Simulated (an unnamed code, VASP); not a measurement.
# Ni2P2O7: VASP beside the unnamed code, part 3 of 3

Aim: how closely do two programs agree when they are given the same cell, functional and k mesh? The cell is taken from a series of runs on this material, whose earlier steps may have relaxed, scaled, displaced or heated it; both programs get it as it stands.

VASP 6.6.1 and the unnamed code.

So far. Step 7 (VASP: single point, LDA): The run ends at a pressure of -5.41 GPa, with forces up to 0.67 eV/Å.

### 8. Comparison

What differs besides the data sets and the points named for the pairs above, as far as they apply: the data sets hold 88 valence electrons in the unnamed code (on its PAW soft_1 files) and 72 in VASP; VASP's log shows a relativistic correction to its local exchange, the unnamed code's none. Total energies have different zeros and are not compared.

Both answers:

| quantity | unnamed code | VASP | difference |
| --- | --- | --- | --- |
| gap on the k mesh (eV) | 0.580 | 0.544 | +0.036 |
| total moment (μB) | 4.00 | 4.00 | 0.00 |
| moment on Ni1 (μB) | 1.57 | 1.59 | -0.02 |
| moment on Ni2 (μB) | 1.57 | 1.59 | -0.02 |
| moment on O10 (μB) | 0.10 | 0.12 | -0.01 |
| moment on O9 (μB) | 0.10 | 0.12 | -0.01 |
| moment on O7 (μB) | 0.09 | 0.10 | -0.01 |
| moment on O8 (μB) | 0.09 | 0.10 | -0.01 |
| moment on O6 (μB) | 0.09 | 0.10 | -0.01 |
| moment on O5 (μB) | 0.09 | 0.10 | -0.01 |

Forces on 7 of the 11 atoms, those with the largest forces and the largest differences (eV/Å; atoms numbered as in POSCAR):

| atom | unnamed code x, y, z | VASP x, y, z |
| --- | --- | --- |
| Ni2 | 0.000, -0.239, 0.000 | 0.000, -0.255, 0.000 |
| O5 | 0.058, 0.444, -0.293 | 0.032, 0.345, -0.235 |
| O6 | -0.058, 0.444, 0.293 | -0.032, 0.345, 0.235 |
| O7 | -0.058, -0.444, 0.293 | -0.032, -0.345, 0.235 |
| O8 | 0.058, -0.444, -0.293 | 0.032, -0.345, -0.235 |
| O9 | 0.392, 0.000, 0.684 | 0.341, 0.000, 0.574 |
| O10 | -0.392, 0.000, -0.684 | -0.341, 0.000, -0.574 |

The forces differ by 54 meV/Å r.m.s., which is 23.3 % of the r.m.s. force of 0.231 eV/Å (both taken over all components). A gap on the mesh is an upper bound, since the band edges may lie between its points.

### 9. The unnamed code: single point, PBE, DFT+U

With cell and atoms fixed, the geometry can't cause a difference; cores, projectors, grids and the points listed under the comparison can.

The cell is taken from a series of runs on this material, whose earlier steps may have relaxed, scaled, displaced or heated it; both programs get it as it stands.

input.yaml reads:

```yaml
crystal:
  lattice:
    - [3.2002953073, -4.1085750438, 0.0]
    - [3.2002953073, 4.1085750438, 0.0]
    - [-0.9767453867, 0.0, 4.3423615933]
  atoms:
    - { symbol: Ni, position: [0.68668185, 0.31331815, 0.5], spin: 2.0 }
    - { symbol: Ni, position: [0.31331815, 0.68668185, 0.5], spin: 2.0 }
    - { symbol: P, position: [0.22090203, 0.22090203, 0.9078606] }
    - { symbol: P, position: [0.77909797, 0.77909797, 0.0921394] }
    - { symbol: O, position: [0.07555528, 0.384500635, 0.72259431] }
    - { symbol: O, position: [0.615499365, 0.92444472, 0.27740569] }
    - { symbol: O, position: [0.92444472, 0.615499365, 0.27740569] }
    - { symbol: O, position: [0.384500635, 0.07555528, 0.72259431] }
    - { symbol: O, position: [0.37992517, 0.37992517, 0.21755974] }
    - { symbol: O, position: [0.62007483, 0.62007483, 0.78244026] }
    - { symbol: O, position: [0.0, 0.0, 0.0] }
magnetization:
  spin_polarized: true
kpoints:
  mp_grid: { grid: [3, 3, 4] }
scf:
  lower_state_search: "off"
  occupations: { method: fermi_dirac, width: 0.01 }
hamiltonian:
  xc: pbe
  hubbard:
    sites: [{ species: Ni, l: d, u_eff: 3 }]
    projectors: ortho-atomic
  pseudopotentials: { kind: paw, paw: { folder: soft_1 } }
output:
  forces: true
  eigenstates:
    nscf_kmesh: { grid: [3, 3, 4] }
    top_band: c48
    magnetocrystalline_anisotropy:
      directions:
        - [1, 0, 0]
        - [0, 1, 0]
        - [0, 0, 1]
        - [1, 1, 0]
        - [1, 0, 1]
        - [0, 1, 1]
        - [1, 1, 1]
```

Run with:

```
$ dft run input.yaml --threads 4 --pin off --max-ram 9216MiB --backend cpu --events-out ev --progress --plain --runs-dir out
```

Numbers of over 12 decimals in the logs are rounded to 6 here.

Log:

```text
[...]
Crystal: 11 atoms, lattice volume = 114.192 Å³
Basis set: ecut = 420 eV, 2235 PW (Γ), exchange–correlation on 72×72×60 points (8 copies of the dense FFT grid, shifted against one another)
Bands: 57, of which v1, the nominal top of the filled ones, is band 44 counted from 1 (43 counted from 0)
Symmetry: 4 space group operations
[...]
k-points: 14 of 36
[...]
k-point 0 ↑: bands = [... 40 lower, 6.0473, 6.1712, 6.3716, 6.5156, 6.5745, 6.9251, 12.0724, 15.7665, ... 9 higher]
  k-point 1 ↑: bands = [... 40 lower, 6.1119, 6.3225, 6.5383, 6.6086, 6.6738, 7.2173, 12.9823, 15.4987, ... 9 higher]
  k-point 2 ↑: bands = [... 40 lower, 6.4168, 6.6135, 6.6775, 6.7087, 6.7850, 7.5248, 14.4965, 14.6145, ... 9 higher]
  k-point 13 ↓: bands = [... 40 lower, 6.8873, 7.1639, 10.0144, 10.2482, 10.3259, 10.3609, 14.4338, 15.1671, ... 9 higher]
Occupation matrices written to <dir>
[key lines of the parts left out:]
SCF converged after 14 iterations
Magnetization: 4.0000 μB (46.0000 up, 42.0000 down)
Free energy (F): -17162.192682 eV
Fermi energy:    8.727563 eV
```

Wall time 45 s (4 threads of Arm Neoverse V1, shared host); peak memory 0.58 GiB.

### 10. VASP: single point, PBE, DFT+U

The same cell, functional, mesh and smearing now go to VASP, with its own data sets.

INCAR reads:

```
SYSTEM = Ni2P2O7
PREC = Accurate
ENCUT = 520
EDIFF = 1E-06
NELM = 200
ISMEAR = -1
SIGMA = 0.01
LREAL = .FALSE.
ALGO = Normal
GGA = PE
NBANDS = 55
ISPIN = 2
MAGMOM = 1.68 1.68 0.01 0.01 0.06 0.06 0.06 0.06 0.07 0.07 0.01
LDAU = .TRUE.
LDAUTYPE = 2
LDAUL = 2 -1 -1
LDAUU = 3 0 0
LDAUJ = 0 0 0
LDAUPRINT = 1
LASPH = .TRUE.
LMAXMIX = 4
LORBIT = 11
LWAVE = .FALSE.
LCHARG = .FALSE.
ISIF = 2
GGA_COMPAT = .FALSE.
KPAR = 2
```

POSCAR reads:

```
Ni2P2O7
1.0
    3.2002953073     -4.1085750438      0.0000000000
    3.2002953073      4.1085750438      0.0000000000
   -0.9767453867      0.0000000000      4.3423615933
Ni P O
2 2 7
Direct
    0.6866818500      0.3133181500      0.5000000000
    0.3133181500      0.6866818500      0.5000000000
    0.2209020300      0.2209020300      0.9078606000
    0.7790979700      0.7790979700      0.0921394000
    0.0755552800      0.3845006350      0.7225943100
    0.6154993650      0.9244447200      0.2774056900
    0.9244447200      0.6154993650      0.2774056900
    0.3845006350      0.0755552800      0.7225943100
    0.3799251700      0.3799251700      0.2175597400
    0.6200748300      0.6200748300      0.7824402600
    0.0000000000      0.0000000000      0.0000000000
```

KPOINTS reads:

```
Automatic mesh
0
Gamma
3 3 4
0 0 0
```

Potentials, in the order of the species: Ni, P and O (PBE family, release 64).

Run with:

```
$ mpirun -np 2 vasp_std
```

Log:

```text
[... set-up lines as in an earlier step ...]
 entering main loop
       N       E                     dE             d eps       ncg     rms          rms(c)
DAV:   1     0.760474864501E+03    0.76047E+03   -0.33066E+04  3080   0.143E+03
DAV:   2     0.194585674462E+02   -0.74102E+03   -0.67714E+03  3205   0.395E+02
DAV:   3    -0.785262204723E+02   -0.97985E+02   -0.94728E+02  3602   0.155E+02
DAV:   4    -0.817098362143E+02   -0.31836E+01   -0.31532E+01  3816   0.291E+01
[...]
DAV:  16    -0.729133452573E+02   -0.33873E-05   -0.43054E-06  3520   0.200E-02    0.633E-03
DAV:  17    -0.729133462947E+02   -0.10374E-05   -0.15045E-06  2811   0.104E-02    0.373E-03
DAV:  18    -0.729133467983E+02   -0.50355E-06   -0.82031E-07  2233   0.577E-03
   1 F= -.72913347E+02 E0= -.72913347E+02  d E =-.318477E-11  mag=     4.0000
```

From OUTCAR (step 10):

```text
  Total        4.7649369      5.3446610      5.2491867      0.0000000      0.0000000      0.0046050
  in kB       66.8544736     74.9882959     73.6487444      0.0000000      0.0000000      0.0646111
  external PRESSURE =      71.8305046 kB  Pullay stress =       0.0000000 kB

 POSITION                                       TOTAL-FORCE (eV/Angst)
 -----------------------------------------------------------------------------------
      2.71192     -1.53399      2.17118         0.000000     -0.005433      0.000000
      2.71192      1.53399      2.17118         0.000000      0.005433      0.000000
      0.52715      0.00000      3.94226         0.036344      0.000000     -0.078961
      4.89669      0.00000      0.40010        -0.036344      0.000000      0.078961
      0.76652      1.26933      3.13777         0.068263      0.517345     -0.264154
      4.65732      1.26933      1.20460        -0.068263      0.517345      0.264154
      4.65732     -1.26933      1.20460        -0.068263     -0.517345      0.264154
      0.76652     -1.26933      3.13777         0.068263     -0.517345     -0.264154
      2.21925      0.00000      0.94472         0.279659      0.000000      0.506934
      3.20460      0.00000      3.39764        -0.279659      0.000000     -0.506934
      0.00000      0.00000      0.00000         0.000000      0.000000      0.000000
 -----------------------------------------------------------------------------------
    total drift:                                0.000000      0.000000      0.000000

  FREE ENERGIE OF THE ION-ELECTRON SYSTEM (eV)
  ---------------------------------------------------
  free  energy   TOTEN  =       -72.9133467983 eV

  energy  without entropy=      -72.9133467983  energy(sigma->0) =      -72.91334680

 magnetization (x)
# of ion       s       p       d       tot
------------------------------------------
    1        0.005   0.005   1.738   1.748
    2        0.005   0.005   1.738   1.748
    3        0.003   0.008   0.000   0.011
    4        0.003   0.008   0.000   0.011
    5        0.008   0.055   0.000   0.063
    6        0.008   0.055   0.000   0.063
    7        0.008   0.055   0.000   0.063
    8        0.008   0.055   0.000   0.063
    9        0.010   0.062   0.000   0.072
   10        0.010   0.062   0.000   0.072
   11        0.001   0.009   0.000   0.010
--------------------------------------------------
tot          0.070   0.380   3.475   3.925

[... 2 parts as in an earlier step ...]

[... 1 further part left out ...]
[key lines of the parts left out:]
E-fermi :   4.2572
```

The run ends at a pressure of 7.18 GPa, with forces up to 0.58 eV/Å.

### 11. Comparison

What differs besides the data sets and the points named for the pairs above, as far as they apply: U acts on the PAW sphere in VASP and on atomic orbitals in the unnamed code, so only states and trends compare; the data sets hold 88 valence electrons in the unnamed code (on its PAW soft_1 files) and 72 in VASP. Total energies have different zeros and are not compared.

Compared:

| quantity | unnamed code | VASP | difference |
| --- | --- | --- | --- |
| gap on the k mesh (eV) | 2.415 | 2.539 | -0.124 |
| total moment (μB) | 4.00 | 4.00 | 0.00 |
| moment on Ni1 (μB) | 1.68 | 1.75 | -0.07 |
| moment on Ni2 (μB) | 1.68 | 1.75 | -0.07 |
| moment on O10 (μB) | 0.07 | 0.07 | 0.00 |
| moment on O9 (μB) | 0.07 | 0.07 | 0.00 |
| moment on O7 (μB) | 0.06 | 0.06 | 0.00 |
| moment on O8 (μB) | 0.06 | 0.06 | 0.00 |
| moment on O6 (μB) | 0.06 | 0.06 | 0.00 |
| moment on O5 (μB) | 0.06 | 0.06 | 0.00 |

Forces on 8 of the 11 atoms, those with the largest forces and the largest differences (eV/Å; atoms numbered as in POSCAR):

| atom | unnamed code x, y, z | VASP x, y, z |
| --- | --- | --- |
| P3 | 0.096, 0.000, -0.131 | 0.036, 0.000, -0.079 |
| P4 | -0.096, 0.000, 0.131 | -0.036, 0.000, 0.079 |
| O5 | 0.094, 0.491, -0.203 | 0.068, 0.517, -0.264 |
| O6 | -0.094, 0.491, 0.203 | -0.068, 0.517, 0.264 |
| O7 | -0.094, -0.491, 0.203 | -0.068, -0.517, 0.264 |
| O8 | 0.094, -0.491, -0.203 | 0.068, -0.517, -0.264 |
| O9 | 0.251, 0.000, 0.445 | 0.280, 0.000, 0.507 |
| O10 | -0.251, 0.000, -0.445 | -0.280, 0.000, -0.507 |

The forces differ by 39 meV/Å r.m.s., which is 15.5 % of the r.m.s. force of 0.249 eV/Å (both taken over all components). A gap on the mesh is an upper bound, since the band edges may lie between its points.

### 12. Summary of results

| Property | Result |
| --- | --- |
| r.m.s. force difference (single point, PBE) | 14 % of the r.m.s. force |
| difference in gap on the k mesh (single point, PBE) | 0.059 eV |
| r.m.s. force difference (single point, LDA) | 23 % of the r.m.s. force |
| r.m.s. force difference (single point, PBE, DFT+U) | 15 % of the r.m.s. force |
| difference in gap on the k mesh (single point, PBE, DFT+U) | -0.12 eV |

**Reading.** The r.m.s. force difference is 23 % of the r.m.s. force (single point, LDA), beyond the 3 % picked in this series as the mark of a large difference. The data sets hold unlike numbers of valence electrons (88 in the unnamed code and 72 in VASP), so part of the differences may come from the potentials. Single point, PBE, VASP with the data sets Ni_sv_GW, P and O: the difference in gap on the k mesh goes from 0.059 to -0.010 eV. What causes the difference of the single point, LDA pair stays open here. By the marks of this series, far apart in the single point, PBE, DFT+U pair: the r.m.s. force difference, 15 % of the r.m.s. force and the difference in gap on the k mesh, -0.12 eV. What causes the difference of the single point, PBE, DFT+U pair stays open here. 1 further pair of this series is not shown here. How closely two codes agree says nothing of how well the functional describes the real material.

[Lines on the potential files, build, host, timing and source positions are cut from VASP's logs without a mark.]

[Logs are printed without paths, hosts, clocks, repeated set-up lines and the standing remarks that a program may print on its own settings, such as how far it seeks lower states.]

[Hosts, paths, dates, database ids (printed as entryN), source tags and the programs' standing remarks are cut or masked in the printed files.]

[VASP runs that did not converge can be left out without a line of their own.]
